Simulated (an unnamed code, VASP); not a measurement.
# ZrSe2 in two plane-wave programs, part 2 of 2

One calculation is typed for both programs; each brings its own data sets. How far apart do they land? The cell is taken from a series of runs on this material, whose earlier steps may have relaxed, scaled, displaced or heated it; both programs get it as it stands.

VASP 6.6.1 and the unnamed code.

So far: The structure; VASP: zone-centre phonons, PBEsol.

### Step 3. The unnamed code: zone-centre phonons, PBEsol

Level of this step: the unnamed code beside VASP: Kohn-Sham DFT, plane waves, PBEsol (unnamed code).

Unnamed-code runs on norm-conserving files, of PseudoDojo where its log says so.

The same cell, functional, mesh and smearing now go to the unnamed code, which takes its cutoff from its data sets.

The input, input.yaml:

```yaml
crystal:
  lattice:
    - [3.7303323652, 0.0, 0.0]
    - [-1.8651661826, 3.2305625928, 0.0]
    - [0.0, 0.0, 6.13283624]
  atoms:
    - { symbol: Zr, position: [0.0, 0.0, 0.0] }
    - { symbol: Se, position: [0.3333333333, 0.6666666667, 0.2587918918] }
    - { symbol: Se, position: [0.6666666667, 0.3333333333, 0.7412081082] }
kpoints:
  mp_grid: { grid: [12, 12, 6] }
hamiltonian:
  xc: pbesol
  pseudopotentials: { kind: nc, accuracy: standard }
scf:
  occupations: { method: gaussian, width: 0.02 }
output:
  eigenvalues: true
phonons:
  method: dfpt
```

Launch:

```
$ dft run input.yaml --threads 8 --pin off --max-ram 14336MiB --backend cpu --events-out ev --progress --plain --runs-dir out
```

Numbers of over 12 decimals in the logs are rounded to 6 here.

The program printed:

```text
Engine: dft, x86_64-unknown-linux-gnu
Pseudopotentials: kind: nc
Pseudopotential: Zr, nc, valence charge 12, recommended cutoff 897.975746 eV (normal), Zr.nc.paw (PseudoDojo's, or run here from an input of PseudoDojo's; its table is named by hamiltonian.pseudopotentials.accuracy)
Pseudopotential: Se, nc, valence charge 16, recommended cutoff 1170.089609 eV (normal), Se.nc.paw (PseudoDojo's, or run here from an input of PseudoDojo's; its table is named by hamiltonian.pseudopotentials.accuracy)
Functional definition: PBEsol
  exchange = pbesol_x
  correlation = pbesol_c
Crystal: 3 atoms, lattice volume = 73.907 Å³
Basis set: ecut = 1170.089609 eV, 6695 PW (Γ), exchange–correlation on 90×90×144 points (8 copies of the dense FFT grid, shifted against one another)
Bands: 27, of which v1, the nominal top of the filled ones, is band 22 counted from 1 (21 counted from 0)
Symmetry: 12 space group operations
k-points: 242 of 864 (irreducible under 2 space group operations, time reversal used)
Non-local potential: Zr, projectors of the file, l = 0: 2, l = 1: 2, l = 2: 2
Non-local potential: Se, projectors of the file, l = 0: 2, l = 1: 2, l = 2: 2
Initial density: superposition of atomic densities (chi_scale 0.1, normalization cell, long waves kept (reshape's long-wave potential 0.07 eV rms))
Initial wavefunctions: pseudopotential atomic-orbital guess
Functional: x = pbesol(κ = 0.804, μ = 0.123457), c = pbesol(β = 0.046)
SCF iter   1: F=—  HF=-7976.021179 eV  |F-HF|=—  |Δ(HF+E_count)|=         —  Δρ=1.01e-1  dr2=2.92e1  ethr=3.10e-3  ⟨swp⟩=7.3  Hψ=30564  notcnv=0
preconditioner: auto → LDOS  [metal: Δε(μ)=0.012 eV  Ē_g=7.011 eV  σ=0.020 eV  W_gap=0.30  n_scr=22 (ndim 8)  ℏωp=17.3 eV  f_vac=0.018  D(μ)=2.21/eV (n_scr^D=22)  β→1.0]
SCF iter   2: F=—  HF=-7972.148913 eV  |F-HF|=—  |Δ(HF+E_count)|=    3.87e0  Δρ=2.99e-2  dr2=7.31e-1  ethr=3.10e-3  ⟨swp⟩=5.8  Hψ=18473  notcnv=0  defer=200
preconditioner: auto → Resta (q_TF=auto, 2.502 Å⁻¹)  ε∞=5.4  [insulator: Δε(μ)=0.302 eV  Ē_g=8.265 eV  σ=0.020 eV  W_gap=1.00  n_scr=22 (ndim 8)  ℏωp=17.3 eV  f_vac=0.045  D(μ)=0.00/eV (n_scr^D=0)  ε∞_Penn≈5.4  β→0.5]
SCF iter   3: F=—  HF=-7971.959215 eV  |F-HF|=—  |Δ(HF+E_count)|=   1.90e-1  Δρ=1.01e-2  dr2=8.51e-2  ethr=1.66e-3  ⟨swp⟩=2.7  Hψ=11188  notcnv=0  defer=241
SCF iter   4: F=—  HF=-7971.943652 eV  |F-HF|=—  |Δ(HF+E_count)|=   1.56e-2  Δρ=2.04e-3  dr2=3.04e-3  ethr=1.94e-4  ⟨swp⟩=3.1  Hψ=9644  notcnv=0  defer=239
SCF iter   5: F=—  HF=-7971.943734 eV  |F-HF|=—  |Δ(HF+E_count)|=   8.24e-5  Δρ=5.97e-4  dr2=3.77e-4  ethr=6.92e-6  ⟨swp⟩=2.4  Hψ=11372  notcnv=0  defer=239
SCF iter   6: F=—  HF=-7971.943705 eV  |F-HF|=—  |Δ(HF+E_count)|=   2.88e-5  Δρ=1.22e-4  dr2=1.30e-5  ethr=8.57e-7  ⟨swp⟩=2.8  Hψ=11262  notcnv=0  defer=239
SCF iter   7: F=—  HF=-7971.943713 eV  |F-HF|=—  |Δ(HF+E_count)|=   7.39e-6  Δρ=2.78e-5  dr2=8.24e-7  ethr=2.96e-8  ⟨swp⟩=2.1  Hψ=8260  notcnv=0  defer=239
SCF iter   8: F=—  HF=-7971.943665 eV  |F-HF|=—  |Δ(HF+E_count)|=   4.82e-5  Δρ=7.28e-6  dr2=6.40e-8  ethr=1.87e-9  ⟨swp⟩=2.0  Hψ=8485  notcnv=0  defer=239
SCF iter   9: F=—  HF=-7971.943665 eV  |F-HF|=—  |Δ(HF+E_count)|=   8.63e-8  Δρ=2.09e-6  dr2=4.97e-9  ethr=1.45e-10  ⟨swp⟩=2.0  Hψ=8182  notcnv=0  defer=239
SCF iter  10: F=—  HF=-7971.943665 eV  |F-HF|=—  |Δ(HF+E_count)|=   1.24e-9  Δρ=6.20e-7  dr2=4.81e-10  ethr=1.13e-11  ⟨swp⟩=2.0  Hψ=8910  notcnv=0  defer=239
SCF iter  11: F=—  HF=-7971.943665 eV  |F-HF|=—  |Δ(HF+E_count)|=  2.46e-11  Δρ=1.64e-7  dr2=2.09e-11  ethr=1.09e-12  ⟨swp⟩=2.0  Hψ=8051  notcnv=0  defer=239
SCF iter  12: F=-7971.943665 eV  HF=-7971.943665 eV  |F-HF|=9.09e-13  |Δ(HF+E_count)|=  8.19e-12  Δρ=3.16e-8  dr2=6.06e-13  ethr=1.00e-12  ⟨swp⟩=16.0  Hψ=39733  notcnv=0
SCF 1 converged in 12 iterations: F = -7971.943665 eV  dr2 = 6.06e-13
DFPT response loops at Γ: preconditioner auto → Kerker (q_TF=auto, 2.502 Å⁻¹) (partly filled bands, converged f_vac=0.037); β = 1.00, the filter's whole step (`scf.mixing.beta` (0.50) is not read by the response loops under this deck's `scf.mixing.preconditioner`; to damp them name `kerker` or `kerker_dos`, under which they read `scf.mixing.beta`, and type it under 1.00, their step now; both keys bind the ground state too); Broyden in place of MSR1
SCF converged after 12 iterations
Free energy (F): -7971.943665 eV
Harris-Foulkes:  -7971.943665 eV  (|F-HF|=9.09e-13)
Internal energy: -7971.943664 eV  (E = F + TS)
E sigma→0 (E₀):  -7971.943664 eV
Entropy (-TS):   -0.000000 eV (-0.000 meV/atom)
Fermi energy:    9.766852 eV
--- Per-component energies (eV) ---
  E_band       = -859.380344
  E_kinetic    = 4653.350747
  E_local      = -6138.410629  (includes V_loc(G=0)·N_el)
  E_nonlocal   = -2713.458529
  E_hartree    = 2243.286985
  E_xc         = -1575.987990
  E_vxc        = -1147.435884  (∫ρ·V_xc dr)
  E_ewald      = -4440.724247
  E_smearing   = -0.000000  (= −TS)
  E_closure    = -0.000000  (closes the sum)
  Σ components = -7971.943665   (vs F -7971.943665, Δ=0.00e0)
--- Band table (eV; the first three rows and the last of 242) ---
  k-point 0: bands = [... 18 lower, 7.0394, 9.7064, 9.7218, 9.7218, 10.7360, 10.7360, 11.0393, 13.9162, ... 1 higher]
  k-point 1: bands = [... 18 lower, 7.0542, 9.0631, 9.6660, 9.6660, 10.7278, 10.7278, 11.3034, 14.0317, ... 1 higher]
  k-point 2: bands = [... 18 lower, 7.0850, 7.9845, 9.5582, 9.5582, 10.7108, 10.7108, 11.5124, 14.2725, ... 1 higher]
  k-point 241: bands = [... 18 lower, 7.0401, 7.0825, 7.5857, 7.9909, 11.2348, 11.3926, 12.5474, 13.8846, ... 1 higher]
--- Phonons (Γ-DFPT): 4 representative perturbations + reference, on 242 of 864 k-points (Σ response iterations 13) ---
  k mesh reduced under 2 symmetry operations, with k and −k counted as one. Each operation leaves every solved perturbation unchanged. A smaller set is not used because it would not reduce the number of displacements times k-points to solve
  ASR residual: 3.559e-5 → 0.000e0 eV/Å²; symmetrization residual: 2.773e-5 eV/Å²
  ASR residual per site (eV/Å²): 1.92e-5 3.56e-5 3.56e-5
  Γ frequencies (cm⁻¹): 0.00 0.00 0.00 107.03 107.03 144.08 144.08 189.60 246.22
  non-analytic LO–TO correction: not included (Born effective charges unavailable; polar crystals: no LO–TO splitting at Γ)
```

Wall time 2.8 min (8 threads of AMD EPYC 7R43 (Zen 3), shared host); peak memory 5 GiB.

### Step 4. Comparison

Known differences besides the potentials themselves: the data sets hold 44 valence electrons in the unnamed code (on norm-conserving files, of PseudoDojo where its log says so) and 24 in VASP; the cutoff is 1170.09 eV in the unnamed code and 500 eV in VASP. Total energies have different zeros and are not compared.

Compared:

| quantity | unnamed code | VASP | difference |
| --- | --- | --- | --- |
| optical mode 1 to 2 (cm⁻¹) | 107.0 | 109.5 | -2.28 % |
| optical mode 3 to 4 (cm⁻¹) | 144.1 | 144.6 | -0.37 % |
| optical mode 5 (cm⁻¹) | 189.6 | 190.3 | -0.35 % |
| optical mode 6 (cm⁻¹) | 246.2 | 247.3 | -0.45 % |

Modes are paired by rising frequency, not by their patterns, so a pair may set unlike modes beside each other; they are those without the splitting of longitudinal modes.

### Step 5. What came out

```json
{
 "r.m.s. difference of the optical zone-centre modes, each program's sorted by frequency (zone-centre phonons, PBEsol)": "1.6 cm⁻¹",
 "difference in optical mode 1 to 2 (zone-centre phonons, PBEsol)": "-2.3 %"
}
```

What this shows: The r.m.s. difference of the optical zone-centre modes, each program's sorted by frequency is 1.6 cm⁻¹ (zone-centre phonons, PBEsol). The data sets hold unlike numbers of valence electrons (44 in the unnamed code and 24 in VASP), so part of the differences may come from the potentials. Among the rows given in per cent, the largest difference of the zone-centre phonons, PBEsol pair is in optical mode 1 to 2, -2.3 %. How closely two codes agree says nothing of how well the functional describes the real material.

[Lines on the potential files, build, host, timing and source positions are cut from VASP's logs without a mark.]

[Logs are printed without paths, hosts, clocks, repeated set-up lines and the standing remarks that a program may print on its own settings, such as how far it seeks lower states.]

[Hosts, paths, dates, database ids (printed as entryN), source tags and the programs' standing remarks are cut or masked in the printed files.]

[VASP runs that did not converge can be left out without a line of their own.]
